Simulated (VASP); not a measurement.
# ZrPt3 (Pm-3m) in VASP: relaxation of the atoms with r2SCAN

Aim: the relaxation of the atoms of ZrPt3 with r2SCAN.

Program: VASP 6.6.1. These are calculated values, not measurements. Logs are shortened: lines on timing, memory, paths and dates and some standing lists are left out, and cuts for length are marked.

### Step 1. The cell of the first run

It takes space group Pm-3m (No. 221, cubic). The conventional cell has a = 3.968 Å, b = 3.968 Å, c = 3.968 Å, α = 90.00°, β = 90.00°, γ = 90.00°. Within 3.7 Å of Zr (site symmetry m-3m) lie 12 Pt at 2.81 Å. Pt (site symmetry 4/mmm) has 4 Zr at 2.81 Å and 8 Pt at 2.81 Å within 3.7 Å.

### Step 2. Relaxation of the atoms, r2SCAN

POSCAR reads:

```
ZrPt3
1.0
    3.9676522500      0.0000000000      0.0000000000
    0.0000000000      3.9676522500      0.0000000000
    0.0000000000      0.0000000000      3.9676522500
Zr Pt
1 3
Direct
    0.0000000000      0.0000000000      0.0000000000
    0.0000000000      0.5000000000      0.5000000000
    0.5000000000      0.0000000000      0.5000000000
    0.5000000000      0.5000000000      0.0000000000
```

INCAR.step1 reads:

```
SYSTEM = ZrPt3
PREC = Accurate
ENCUT = 520
ISMEAR = -1
SIGMA = 0.1
LREAL = .FALSE.
LASPH = .TRUE.
NELM = 100
GGA = PE
ALGO = Normal
EDIFF = 1E-4
LWAVE = .TRUE.
LCHARG = .FALSE.
```

INCAR.step2 reads:

```
SYSTEM = ZrPt3
PREC = Accurate
ENCUT = 520
EDIFF = 1E-6
ISMEAR = -1
SIGMA = 0.1
LREAL = .FALSE.
LASPH = .TRUE.
NELM = 100
ALGO = Normal
ISIF = 2
LWAVE = .FALSE.
LCHARG = .FALSE.
METAGGA = R2SCAN
LMIXTAU = .TRUE.
IBRION = 2
NSW = 50
EDIFFG = -0.01
ISTART = 1
```

KPOINTS reads:

```
regular mesh
0
G
  8 8 8
  0 0 0
```

Potentials or basis: VASP PAW PBE potentials, release 64 (Zr_sv, Pt).

The run is started by

```console
> cat potpaw_PBE.64/Zr_sv/POTCAR potpaw_PBE.64/Pt/POTCAR > POTCAR
> cp INCAR.step1 INCAR
> mpirun -np 1 vasp_std > vasp.out
> cp INCAR.step2 INCAR
> mpirun -np 1 vasp_std > vasp.out
```

OUTCAR:

```text
SYSTEM = ZrPt3
   PREC = Accurate
   ENCUT = 520
   EDIFF = 1E-6
   ISMEAR = -1
   LREAL = .FALSE.
   LASPH = .TRUE.
   NELM = 100
   ISIF = 2
   METAGGA = R2SCAN
   IBRION = 2
   NSW = 50
   EDIFFG = -0.01
   ISTART = 1

 ion  position               nearest neighbor table
   1  0.000  0.000  0.000-   2 2.81   3 2.81   4 2.81   2 2.81   3 2.81   2 2.81   4 2.81   2 2.81
                             3 2.81   4 2.81   3 2.81   4 2.81
   2  0.000  0.500  0.500-   1 2.81   3 2.81   4 2.81   1 2.81   4 2.81   1 2.81   3 2.81   1 2.81
                             3 2.81   4 2.81   4 2.81   3 2.81
   3  0.500  0.000  0.500-   1 2.81   2 2.81   4 2.81   1 2.81   4 2.81   2 2.81   4 2.81   4 2.81
                             1 2.81   2 2.81   1 2.81   2 2.81
   4  0.500  0.500  0.000-   1 2.81   2 2.81   3 2.81   2 2.81   3 2.81   1 2.81   3 2.81   3 2.81
                             1 2.81   2 2.81   2 2.81   1 2.81

  LATTYP: Found a simple cubic cell.
 ALAT       =     3.9676522500

  Lattice vectors:

 A1 = (   3.9676522500,   0.0000000000,   0.0000000000)
 A2 = (   0.0000000000,   3.9676522500,   0.0000000000)
 A3 = (   0.0000000000,   0.0000000000,   3.9676522500)

Analysis of symmetry for initial positions (statically):
=====================================================================
 Subroutine PRICEL returns:
 Original cell was already a primitive cell.

 Routine SETGRP: Setting up the symmetry group for a
 simple cubic supercell.

 Subroutine GETGRP returns: Found 48 space group operations
 (whereof 48 operations were pure point group operations)
 out of a pool of 48 trial point group operations.

The static configuration has the point symmetry O_h .

Analysis of symmetry for dynamics (positions and initial velocities):
=====================================================================
 Subroutine PRICEL returns:
 Original cell was already a primitive cell.

 Routine SETGRP: Setting up the symmetry group for a
 simple cubic supercell.

 Subroutine GETGRP returns: Found 48 space group operations
 (whereof 48 operations were pure point group operations)
 out of a pool of 48 trial point group operations.

The dynamic configuration has the point symmetry O_h .

 Subroutine INISYM returns: Found 48 space group operations
 (whereof 48 operations are pure point group operations),
 and found     1 'primitive' translations

----------------------------------------------------------------------------------------

                                     Primitive cell

  volume of cell :      62.4598

  direct lattice vectors                    reciprocal lattice vectors
     3.967652250  0.000000000  0.000000000     0.252038217  0.000000000  0.000000000
     0.000000000  3.967652250  0.000000000     0.000000000  0.252038217  0.000000000
     0.000000000  0.000000000  3.967652250     0.000000000  0.000000000  0.252038217

  length of vectors
     3.967652250  3.967652250  3.967652250     0.252038217  0.252038217  0.252038217

  position of ions in fractional coordinates (direct lattice)
     0.000000000  0.000000000  0.000000000
     0.000000000  0.500000000  0.500000000
     0.500000000  0.000000000  0.500000000
     0.500000000  0.500000000  0.000000000

  ion indices of the primitive-cell ions
   primitive index   ion index
                 1           1
                 2           2
                 3           3
                 4           4

----------------------------------------------------------------------------------------

 KPOINTS: regular mesh

Automatic generation of k-mesh.
 Grid dimensions read from file:
 generate k-points for:    8    8    8

 Generating k-lattice:

  Cartesian coordinates                     Fractional coordinates (reciprocal lattice)
     0.031504777  0.000000000  0.000000000     0.125000000  0.000000000  0.000000000
     0.000000000  0.031504777  0.000000000     0.000000000  0.125000000  0.000000000
     0.000000000  0.000000000  0.031504777     0.000000000  0.000000000  0.125000000

  Length of vectors
     0.031504777  0.031504777  0.031504777

  Shift w.r.t. Gamma in fractional coordinates (k-lattice)
     0.000000000  0.000000000  0.000000000

 Subroutine IBZKPT returns following result:
 ===========================================

 Found     35 irreducible k-points:

 Following reciprocal coordinates:
            Coordinates               Weight
  0.000000  0.000000  0.000000      1.000000
  0.125000  0.000000  0.000000      6.000000
  0.250000  0.000000  0.000000      6.000000
  0.375000  0.000000  0.000000      6.000000
  0.500000  0.000000  0.000000      3.000000
  0.125000  0.125000  0.000000     12.000000
[... 16 lines left out ...]
  0.375000  0.375000  0.125000     24.000000
  0.500000  0.375000  0.125000     24.000000
 [... further k-points ...]
   k-points           NKPTS =     35   k-points in BZ     NKDIM =     35   number of bands    NBANDS=     25
   number of dos      NEDOS =    301   number of ions     NIONS =      4
   total plane-waves  NPLWV =  27000
   dimension x,y,z NGX =    30 NGY =   30 NGZ =   30
   dimension x,y,z NGXF=    60 NGYF=   60 NGZF=   60
   ions per type =               1   3
   NGX,Y,Z   is equivalent  to a cutoff of  12.57, 12.57, 12.57 a.u.
   NGXF,Y,Z  is equivalent  to a cutoff of  25.14, 25.14, 25.14 a.u.
 SYSTEM =  ZrPt3
   PREC   = accura    normal or accurate (medium, high low for compatibility)
   ISTART =      1    job   : 0-new  1-cont  2-samecut
   ICHARG =      0    charge: 1-file 2-atom 10-const
   ISPIN  =      1    spin polarized calculation?
   LNONCOLLINEAR =      F non collinear calculations
   LSORBIT =      F    spin-orbit coupling
   LASPH  =      T    aspherical Exc in radial PAW
   ENCUT  =  520.0 eV  38.22 Ry    6.18 a.u.   7.38  7.38  7.38*2*pi/ulx,y,z
   NELM   =    100;   NELMIN=  2; NELMDL=  0     # of ELM steps
   EDIFF  = 0.1E-05   stopping-criterion for ELM
   LREAL  =      F    real-space projection
   EDIFFG = -.1E-01   stopping-criterion for IOM
   NSW    =     50    number of steps for IOM
   IBRION =      2    ionic relax: 0-MD 1-quasi-New 2-CG
   NFREE  =      1    steps in history (QN), initial steepest desc. (CG)
   ISIF   =      2    stress and relaxation
   ISYM   =      2    0-nonsym 1-usesym 2-fastsym
   POTIM  = 0.5000    time-step for ionic-motion
   TEBEG  =    0.0;   TEEND  =   0.0 temperature during run
   PSTRESS=    0.0 pullay stress
   NELECT =      42.0000    total number of electrons
   NUPDOWN=      -1.0000    fix difference up-down
   EMIN   =  10.00;   EMAX   =-10.00  energy-range for DOS
   EFERMI =   0.00;   METHOD = LEGACY
   ISMEAR =    -1;   SIGMA  =   0.10  broadening in eV -4-tet -1-fermi 0-gaus
   EFERMI_NEDOS =   21; number of points for ismear=-14 and -15
   IALGO  =     38    algorithm
   IMIX   =      4    mixing-type and parameters
     AMIX     =   0.40;   BMIX     =  1.00
     AMIX_MAG =   1.60;   BMIX_MAG =  1.00
  volume/ion in A,a.u.               =      15.61       105.37
  Fermi-wavevector in a.u.,A,eV,Ry     =   1.434248  2.710336 27.988110  2.057068
  Thomas-Fermi vector in A             =   2.553678
   LORBIT       =      0    0 simple, 1 ext, 2 COOP (PROOUT), +10 PAW based schemes
   METAGGA = R2SCAN    functional components
   LHFCALC =     F    Hartree Fock is set to
   AEXX    =    0.0000 exact exchange contribution
   IVDW    =     0    specifies the selected vdW correction
   LEPSILON=     F    determine dielectric tensor
   LRPA    =     F    only Hartree local field effects (RPA)
 conjugate gradient relaxation of ions
 non-spin polarized calculation
  energy-cutoff  :      520.00
  volume of cell :       62.46
 maximum number of plane-waves:      1743
 NGX is ok and might be reduce to    30
   NGX = 15   NGY = 15   NGZ = 15

 number of electron      42.0000007 magnetization

 Free energy of the ion-electron system (eV)
  ---------------------------------------------------
  ext. energy  EPLUGINS =         0.00000000
  ---------------------------------------------------
  free energy    TOTEN  =      -181.62014715 eV

  energy without entropy =     -181.60021597  energy(sigma->0) =     -181.61018156

 E-fermi :  12.6001     XC(G=0): -14.3641

 val. band max:       12.5679878649   @ k =   0.5000   0.0000   0.0000
 cond. band min:      12.6003022850   @ k =   0.1250   0.1250   0.0000
 fundamental gap:      0.0323144201
 Fermi energy:        12.6001464399

 k-point     1 :       0.0000    0.0000    0.0000
  band No.  band energies     occupation
      1     -39.2124      2.00000
      2     -16.5532      2.00000
      3     -16.5532      2.00000
      4     -16.5532      2.00000
      5       1.8918      2.00000
      6       4.5727      2.00000
[... 17 lines left out ...]
     24      14.9076      0.00000
     25      14.9076      0.00000

 k-point     2 :       0.1250    0.0000    0.0000
  band No.  band energies     occupation
      1     -39.2114      2.00000
      2     -16.5709      2.00000
      3     -16.5558      2.00000
      4     -16.5558      2.00000
      5       2.1165      2.00000
      6       4.6935      2.00000
[... 17 lines left out ...]
     24      14.7752      0.00000
     25      15.2060      0.00000

 k-point     3 :       0.2500    0.0000    0.0000
  band No.  band energies     occupation
      1     -39.2090      2.00000
      2     -16.6131      2.00000
      3     -16.5619      2.00000
      4     -16.5619      2.00000
      5       2.7579      2.00000
      6       4.9837      2.00000
[... 552 lines left out ...]
 k-point    23 :       0.3750    0.3750    0.1250
  band No.  band energies     occupation
      1     -39.2035      2.00000
      2     -16.6370      2.00000
      3     -16.6239      2.00000
      4     -16.5851      2.00000
      5       4.7998      2.00000
      6       5.7848      2.00000
[... 17 lines left out ...]
     24      13.6691      0.00005
     25      13.7387      0.00002

 k-point    24 :       0.5000    0.3750    0.1250
  band No.  band energies     occupation
      1     -39.2030      2.00000
      2     -16.6399      2.00000
      3     -16.6269      2.00000
      4     -16.5868      2.00000
      5       5.1941      2.00000
      6       5.5119      2.00000
[... 17 lines left out ...]
     24      13.5175      0.00021
     25      13.6898      0.00004

 [... further k-points ...]

------------------------ aborting loop because EDIFF is reached ----------------------------------------

  FORCE on cell =-STRESS in cart. coord.  units (eV):
  Direction    XX          YY          ZZ          XY          YZ          ZX
  --------------------------------------------------------------------------------------
  -------------------------------------------------------------------------------------
  Total        4.4545064      4.4545064      4.4545064      0.0000000     -0.0000000      0.0000000
  in kB      114.2639846    114.2639846    114.2639846      0.0000000     -0.0000000      0.0000000
  external PRESSURE =     114.2639846 kB  Pullay stress =       0.0000000 kB

 VOLUME and BASIS-vectors are now :
 -----------------------------------------------------------------------------
  energy-cutoff  :      520.00
  volume of cell :       62.46
      direct lattice vectors                 reciprocal lattice vectors
     3.967652250  0.000000000  0.000000000     0.252038217  0.000000000  0.000000000
     0.000000000  3.967652250  0.000000000     0.000000000  0.252038217  0.000000000
     0.000000000  0.000000000  3.967652250     0.000000000  0.000000000  0.252038217

 POSITION                                       TOTAL-FORCE (eV/Angst)
 -----------------------------------------------------------------------------------
      0.00000      0.00000      0.00000         0.000000      0.000000      0.000000
      0.00000      1.98383      1.98383         0.000000      0.000000      0.000000
      1.98383      0.00000      1.98383         0.000000      0.000000      0.000000
      1.98383      1.98383      0.00000         0.000000      0.000000      0.000000
 -----------------------------------------------------------------------------------
    total drift:                                0.000000      0.000000     -0.000000

  FREE ENERGIE OF THE ION-ELECTRON SYSTEM (eV)
  ---------------------------------------------------
  free  energy   TOTEN  =      -181.6201471537 eV

  energy  without entropy=     -181.6002159747  energy(sigma->0) =     -181.61018156

 reached required accuracy - stopping structural energy minimisation
```

It took 3.7 min on 1 thread of Oxide Virtual Turin-like, shared host; peak memory 0.17 GiB.

Results:

| Property | Result |
| --- | --- |
| Free energy | -181.6201 eV |
| Pressure after relaxing | 11.4 GPa |
| Band gap on the k mesh | zero (bands 21 and 22 overlap by 2.01 eV) |

Final structure:
```cif
data_structure
_symmetry_space_group_name_H-M 'P 1'
_symmetry_Int_Tables_number 1
_cell_length_a 3.9677
_cell_length_b 3.9677
_cell_length_c 3.9677
_cell_angle_alpha 90.000
_cell_angle_beta 90.000
_cell_angle_gamma 90.000
_cell_volume 62.46
loop_
_atom_site_label
_atom_site_type_symbol
_atom_site_fract_x
_atom_site_fract_y
_atom_site_fract_z
_atom_site_occupancy
Zr1 Zr 0.00000 0.00000 0.00000 1
Pt1 Pt 0.00000 0.50000 0.50000 1
Pt2 Pt 0.50000 0.00000 0.50000 1
Pt3 Pt 0.50000 0.50000 0.00000 1
```

Caveat: the relaxation stopped at its first step, so nothing moved; the PAW data sets were made with another functional, which shifts forces and pressure a little; spin-orbit coupling is left out, which moves the levels of the heavy elements.

The gap in the log of VASP goes by the Fermi energy; the results here count the filled bands.